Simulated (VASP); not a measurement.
# BaTlO3 (Pm-3m) in VASP: further runs

BaTlO3 is run at these levels: PBEsol; tasks: single point.

All numbers are computed with VASP 6.6.1; they aren't measurements. Logs are shortened: lines on timing, memory, paths and dates and some standing lists are left out, and cuts for length are marked.

## Step 1: The cell of the first run

It takes space group Pm-3m (No. 221, cubic). Conventional cell: a = 4.463 Å, b = 4.463 Å, c = 4.463 Å, α = 90.00°, β = 90.00°, γ = 90.00°. Ba (site symmetry m-3m) has 12 O at 3.16 Å and 8 Tl at 3.87 Å within 4.2 Å. Within 3.0 Å of Tl (site symmetry m-3m) lie 6 O at 2.23 Å. O (site symmetry 4/mmm) has 2 Tl at 2.23 Å within 3.0 Å.

## Step 2: Single point, PBEsol

Contents of INCAR:

```
PREC = Accurate ; ENCUT = 520
EDIFF = 1E-6 ; ISMEAR = -1
SIGMA = 0.01 ; LREAL = F
LASPH = T ; NELM = 80
ALGO = Normal ; ISIF = 2
LWAVE = F ; LCHARG = F
GGA = PS ; NBANDS = 28
```

Contents of KPOINTS:

```
regular mesh
0
Gamma
  5 5 5
```

Contents of POSCAR:

```
BaTlO3
1.0
    4.4632855093      0.0000000000      0.0000000000
    0.0000000000      4.4632855093      0.0000000000
    0.0000000000      0.0000000000      4.4632855093
Ba Tl O
1 1 3
Direct
    0.0000000000      0.0000000000      0.0000000000
    0.5000000000      0.5000000000      0.5000000000
    0.5000000000      0.5000000000      0.0000000000
    0.5000000000      0.0000000000      0.5000000000
    0.0000000000      0.5000000000      0.5000000000
```

Potentials or basis: VASP PAW PBE potentials, release 64 (Ba_sv, Tl_d, O).

Command:

```
$ cat potpaw_PBE.64/Ba_sv/POTCAR potpaw_PBE.64/Tl_d/POTCAR potpaw_PBE.64/O/POTCAR > POTCAR
$ mpirun -np 1 vasp_std > vasp.out
```

OUTCAR:

```text
PREC = Accurate
   ENCUT = 520
   EDIFF = 1E-6
   ISMEAR = -1
   LREAL = F
   LASPH = T
   NELM = 80
   ISIF = 2
   GGA = PS

 ion  position               nearest neighbor table
   1  0.000  0.000  0.000-   3 3.16   4 3.16   5 3.16   4 3.16   5 3.16   3 3.16   5 3.16   5 3.16
                             3 3.16   4 3.16   4 3.16   3 3.16   2 3.87   2 3.87   2 3.87   2 3.87
   2  0.500  0.500  0.500-   3 2.23   4 2.23   5 2.23   3 2.23   4 2.23   5 2.23   1 3.87   1 3.87
                             1 3.87   1 3.87   1 3.87   1 3.87   1 3.87   1 3.87
   3  0.500  0.500  0.000-   2 2.23   2 2.23   1 3.16   1 3.16   1 3.16   1 3.16
   4  0.500  0.000  0.500-   2 2.23   2 2.23   1 3.16   1 3.16   1 3.16   1 3.16
   5  0.000  0.500  0.500-   2 2.23   2 2.23   1 3.16   1 3.16   1 3.16   1 3.16

  LATTYP: Found a simple cubic cell.
 ALAT       =     4.4632855093

  Lattice vectors:

 A1 = (   4.4632855093,   0.0000000000,   0.0000000000)
 A2 = (   0.0000000000,   4.4632855093,   0.0000000000)
 A3 = (   0.0000000000,   0.0000000000,   4.4632855093)

Analysis of symmetry for initial positions (statically):
=====================================================================
 Subroutine PRICEL returns:
 Original cell was already a primitive cell.

 Routine SETGRP: Setting up the symmetry group for a
 simple cubic supercell.

 Subroutine GETGRP returns: Found 48 space group operations
 (whereof 48 operations were pure point group operations)
 out of a pool of 48 trial point group operations.

The static configuration has the point symmetry O_h .

Analysis of symmetry for dynamics (positions and initial velocities):
=====================================================================
 Subroutine PRICEL returns:
 Original cell was already a primitive cell.

 Routine SETGRP: Setting up the symmetry group for a
 simple cubic supercell.

 Subroutine GETGRP returns: Found 48 space group operations
 (whereof 48 operations were pure point group operations)
 out of a pool of 48 trial point group operations.

The dynamic configuration has the point symmetry O_h .

 Subroutine INISYM returns: Found 48 space group operations
 (whereof 48 operations are pure point group operations),
 and found     1 'primitive' translations

----------------------------------------------------------------------------------------

                                     Primitive cell

  volume of cell :      88.9127

  direct lattice vectors                    reciprocal lattice vectors
     4.463285509  0.000000000  0.000000000     0.224050198  0.000000000  0.000000000
     0.000000000  4.463285509  0.000000000     0.000000000  0.224050198  0.000000000
     0.000000000  0.000000000  4.463285509     0.000000000  0.000000000  0.224050198

  length of vectors
     4.463285509  4.463285509  4.463285509     0.224050198  0.224050198  0.224050198

  position of ions in fractional coordinates (direct lattice)
     0.000000000  0.000000000  0.000000000
     0.500000000  0.500000000  0.500000000
     0.500000000  0.500000000  0.000000000
     0.500000000  0.000000000  0.500000000
     0.000000000  0.500000000  0.500000000

  ion indices of the primitive-cell ions
   primitive index   ion index
                 1           1
                 2           2
                 3           3
                 4           4
                 5           5

----------------------------------------------------------------------------------------

 KPOINTS: regular mesh

Automatic generation of k-mesh.
 Grid dimensions read from file:
 generate k-points for:    5    5    5

 Generating k-lattice:

  Cartesian coordinates                     Fractional coordinates (reciprocal lattice)
     0.044810040  0.000000000  0.000000000     0.200000000  0.000000000  0.000000000
     0.000000000  0.044810040  0.000000000     0.000000000  0.200000000  0.000000000
     0.000000000  0.000000000  0.044810040     0.000000000  0.000000000  0.200000000

  Length of vectors
     0.044810040  0.044810040  0.044810040

  Shift w.r.t. Gamma in fractional coordinates (k-lattice)
     0.000000000  0.000000000  0.000000000

 Subroutine IBZKPT returns following result:
 ===========================================

 Found     10 irreducible k-points:

 Following reciprocal coordinates:
            Coordinates               Weight
  0.000000  0.000000  0.000000      1.000000
  0.200000  0.000000  0.000000      6.000000
  0.400000  0.000000  0.000000      6.000000
  0.200000  0.200000  0.000000     12.000000
  0.400000  0.200000  0.000000     24.000000
  0.400000  0.400000  0.000000     12.000000
  0.200000  0.200000  0.200000      8.000000
  0.400000  0.200000  0.200000     24.000000
  0.400000  0.400000  0.200000     24.000000
  0.400000  0.400000  0.400000      8.000000
   k-points           NKPTS =     10   k-points in BZ     NKDIM =     10   number of bands    NBANDS=     28
   number of dos      NEDOS =    301   number of ions     NIONS =      5
   total plane-waves  NPLWV =  46656
   dimension x,y,z NGX =    36 NGY =   36 NGZ =   36
   dimension x,y,z NGXF=    72 NGYF=   72 NGZF=   72
   ions per type =               1   1   3
   NGX,Y,Z   is equivalent  to a cutoff of  13.41, 13.41, 13.41 a.u.
   NGXF,Y,Z  is equivalent  to a cutoff of  26.82, 26.82, 26.82 a.u.
 SYSTEM =  unknown system
   PREC   = accura    normal or accurate (medium, high low for compatibility)
   ISTART =      0    job   : 0-new  1-cont  2-samecut
   ICHARG =      2    charge: 1-file 2-atom 10-const
   ISPIN  =      1    spin polarized calculation?
   LNONCOLLINEAR =      F non collinear calculations
   LSORBIT =      F    spin-orbit coupling
   LASPH  =      T    aspherical Exc in radial PAW
   ENCUT  =  520.0 eV  38.22 Ry    6.18 a.u.   8.30  8.30  8.30*2*pi/ulx,y,z
   NELM   =     80;   NELMIN=  2; NELMDL= -5     # of ELM steps
   EDIFF  = 0.1E-05   stopping-criterion for ELM
   LREAL  =      F    real-space projection
   EDIFFG = 0.1E-04   stopping-criterion for IOM
   NSW    =      0    number of steps for IOM
   IBRION =     -1    ionic relax: 0-MD 1-quasi-New 2-CG
   NFREE  =      0    steps in history (QN), initial steepest desc. (CG)
   ISIF   =      2    stress and relaxation
   ISYM   =      2    0-nonsym 1-usesym 2-fastsym
   POTIM  = 0.5000    time-step for ionic-motion
   TEBEG  =    0.0;   TEEND  =   0.0 temperature during run
   PSTRESS=    0.0 pullay stress
   NELECT =      41.0000    total number of electrons
   NUPDOWN=      -1.0000    fix difference up-down
   EMIN   =  10.00;   EMAX   =-10.00  energy-range for DOS
   EFERMI =   0.00;   METHOD = LEGACY
   ISMEAR =    -1;   SIGMA  =   0.01  broadening in eV -4-tet -1-fermi 0-gaus
   EFERMI_NEDOS =   21; number of points for ismear=-14 and -15
   IALGO  =     38    algorithm
   IMIX   =      4    mixing-type and parameters
     AMIX     =   0.40;   BMIX     =  1.00
     AMIX_MAG =   1.60;   BMIX_MAG =  1.00
  volume/ion in A,a.u.               =      17.78       120.00
  Fermi-wavevector in a.u.,A,eV,Ry     =   1.264779  2.390086 21.764790  1.599667
  Thomas-Fermi vector in A             =   2.398067
   LORBIT       =      0    0 simple, 1 ext, 2 COOP (PROOUT), +10 PAW based schemes
   GGA     = PS    functional components
   LHFCALC =     F    Hartree Fock is set to
   AEXX    =    0.0000 exact exchange contribution
   IVDW    =     0    specifies the selected vdW correction
   LEPSILON=     F    determine dielectric tensor
   LRPA    =     F    only Hartree local field effects (RPA)
 non-spin polarized calculation
  energy-cutoff  :      520.00
  volume of cell :       88.91
 maximum number of plane-waves:      2425
 NGX is ok and might be reduce to    36
   NGX = 17   NGY = 17   NGZ = 17

 number of electron      40.9999991 magnetization

 Free energy of the ion-electron system (eV)
  ---------------------------------------------------
  ext. energy  EPLUGINS =         0.00000000
  ---------------------------------------------------
  free energy    TOTEN  =       -26.84154723 eV

  energy without entropy =      -26.83977131  energy(sigma->0) =      -26.84065927

 E-fermi :   1.8797     XC(G=0): -10.1827

 val. band max:        1.8617850655   @ k =   0.4000   0.4000   0.2000
 cond. band min:       1.9257963249   @ k =   0.4000   0.4000   0.4000
 fundamental gap:      0.0640112594
 Fermi energy:         1.8797098706

 k-point     1 :       0.0000    0.0000    0.0000
  band No.  band energies     occupation
      1     -23.6056      2.00000
      2     -14.5696      2.00000
      3     -14.0319      2.00000
      4     -14.0319      2.00000
      5      -8.6873      2.00000
      6      -8.6873      2.00000
[... 20 lines left out ...]
     27       8.8070      0.00000
     28       8.8070      0.00000

 k-point     2 :       0.2000    0.0000    0.0000
  band No.  band energies     occupation
      1     -23.5985      2.00000
      2     -14.5259      2.00000
      3     -14.0285      2.00000
      4     -13.9775      2.00000
      5      -8.6873      2.00000
      6      -8.6873      2.00000
[... 20 lines left out ...]
     27       9.0632      0.00000
     28       9.0632      0.00000

 k-point     3 :       0.4000    0.0000    0.0000
  band No.  band energies     occupation
      1     -23.5870      2.00000
      2     -14.5003      2.00000
      3     -14.0223      2.00000
      4     -13.8165      2.00000
      5      -8.6883      2.00000
      6      -8.6883      2.00000
[... 20 lines left out ...]
     27       9.4432      0.00000
     28      10.1969      0.00000

 k-point     4 :       0.2000    0.2000    0.0000
  band No.  band energies     occupation
      1     -23.5918      2.00000
      2     -14.4597      2.00000
      3     -13.9903      2.00000
      4     -13.9698      2.00000
      5      -8.7249      2.00000
      6      -8.6756      2.00000
[... 144 lines left out ...]
     27       9.4300      0.00000
     28      10.5660      0.00000

 k-point     9 :       0.4000    0.4000    0.2000
  band No.  band energies     occupation
      1     -23.5661      2.00000
      2     -14.1257      2.00000
      3     -13.8488      2.00000
      4     -13.8400      2.00000
      5      -8.8381      2.00000
      6      -8.8354      2.00000
[... 20 lines left out ...]
     27      10.0096      0.00000
     28      10.9860      0.00000

 k-point    10 :       0.4000    0.4000    0.4000
  band No.  band energies     occupation
      1     -23.5575      2.00000
      2     -13.8907      2.00000
      3     -13.8115      2.00000
      4     -13.8115      2.00000
      5      -8.9593      2.00000
      6      -8.9593      2.00000
[... 20 lines left out ...]
     27       9.9407      0.00000
     28      11.2581      0.00000

------------------------ aborting loop because EDIFF is reached ----------------------------------------

  FORCE on cell =-STRESS in cart. coord.  units (eV):
  Direction    XX          YY          ZZ          XY          YZ          ZX
  --------------------------------------------------------------------------------------
  -------------------------------------------------------------------------------------
  Total       -5.3016555     -5.3016555     -5.3016555      0.0000000     -0.0000000      0.0000000
  in kB      -95.5340261    -95.5340261    -95.5340261      0.0000000     -0.0000000      0.0000000
  external PRESSURE =     -95.5340261 kB  Pullay stress =       0.0000000 kB

 VOLUME and BASIS-vectors are now :
 -----------------------------------------------------------------------------
  energy-cutoff  :      520.00
  volume of cell :       88.91
      direct lattice vectors                 reciprocal lattice vectors
     4.463285509  0.000000000  0.000000000     0.224050198  0.000000000  0.000000000
     0.000000000  4.463285509  0.000000000     0.000000000  0.224050198  0.000000000
     0.000000000  0.000000000  4.463285509     0.000000000  0.000000000  0.224050198

 POSITION                                       TOTAL-FORCE (eV/Angst)
 -----------------------------------------------------------------------------------
      0.00000      0.00000      0.00000         0.000000      0.000000      0.000000
      2.23164      2.23164      2.23164         0.000000      0.000000      0.000000
      2.23164      2.23164      0.00000         0.000000      0.000000      0.000000
      2.23164      0.00000      2.23164         0.000000      0.000000      0.000000
      0.00000      2.23164      2.23164         0.000000      0.000000      0.000000
 -----------------------------------------------------------------------------------
    total drift:                                0.000000      0.000000      0.000000

  FREE ENERGIE OF THE ION-ELECTRON SYSTEM (eV)
  ---------------------------------------------------
  free  energy   TOTEN  =       -26.8415472324 eV

  energy  without entropy=      -26.8397713051  energy(sigma->0) =      -26.84065927
```

Wall time 20 s (1 thread of Intel Xeon Platinum 8375C at 2.90GHz (Ice Lake), shared host); peak memory 0.21 GiB.

Results:

```
Free energy            : -26.8415 eV
Pressure               : -9.6 GPa
Band gap on the k mesh : zero (an odd number of electrons rules out a gap without spin polarisation)
```

Levels at points of the mesh, in eV from the Fermi level:
```csv
k point,band 17,band 18,band 19,band 20,band 21,band 22,band 23,band 24,band 25,band 26
"(0.00, 0.00, 0.00)",-0.59,-0.59,-0.38,-0.38,-0.38,-0.18,4.77,4.77,6.09,6.93
```

Caveat: the PAW data sets were made with another functional, which shifts forces and pressure a little; spin-orbit coupling is left out, which moves the levels of the heavy elements; an odd number of electrons without spin polarisation forces a metal; a magnetic or distorted state may lie lower.

## Step 3: Single point, PBEsol

This run uses another cell than the first one, of 18.44 Å³/atom.

Contents of INCAR:

```
SYSTEM = BaTlO3
PREC = Accurate
ENCUT = 520
EDIFF = 1E-7
ISMEAR = -1
SIGMA = 0.01
LREAL = .FALSE.
LASPH = .TRUE.
NELM = 80
ALGO = Normal
ISIF = 2
LWAVE = .FALSE.
LCHARG = .FALSE.
GGA = PS
NBANDS = 28
```

Contents of KPOINTS:

```
Automatic mesh
0
G
  5 5 5
  0 0 0
```

Edit POSCAR of step 2 so:

```diff
@@ -2,5 +2,5 @@
 1.0
-    4.4632855093      0.0000000000      0.0000000000
-    0.0000000000      4.4632855093      0.0000000000
-    0.0000000000      0.0000000000      4.4632855093
+    4.5177211853      0.0000000000      0.0000000000
+    0.0000000000      4.5177211853      0.0000000000
+    0.0000000000      0.0000000000      4.5177211853
 Ba Tl O
```

Potentials or basis: VASP PAW PBE potentials, release 64 (Ba_sv, Tl_d, O).

Command:

```
$ cat potpaw_PBE.64/Ba_sv/POTCAR potpaw_PBE.64/Tl_d/POTCAR potpaw_PBE.64/O/POTCAR > POTCAR
$ mpirun -np 1 vasp_std > vasp.out
```

Wall time 23 s (1 thread of Intel Xeon Platinum 8375C at 2.90GHz (Ice Lake), shared host); peak memory 0.21 GiB.

It converged, with:

```
Free energy            : -26.6289 eV
Pressure               : -11.3 GPa
Band gap on the k mesh : zero (an odd number of electrons rules out a gap without spin polarisation)
```

Levels at points of the mesh, in eV from the Fermi level:
| k point | band 17 | band 18 | band 19 | band 20 | band 21 | band 22 | band 23 | band 24 | band 25 | band 26 |
| --- | --- | --- | --- | --- | --- | --- | --- | --- | --- | --- |
| (0.00, 0.00, 0.00) | -0.55 | -0.55 | -0.45 | -0.37 | -0.37 | -0.37 | 4.71 | 4.71 | 5.86 | 6.78 |

Caveat: the PAW data sets were made with another functional, which shifts forces and pressure a little; spin-orbit coupling is left out, which moves the levels of the heavy elements; an odd number of electrons without spin polarisation forces a metal; a magnetic or distorted state may lie lower.
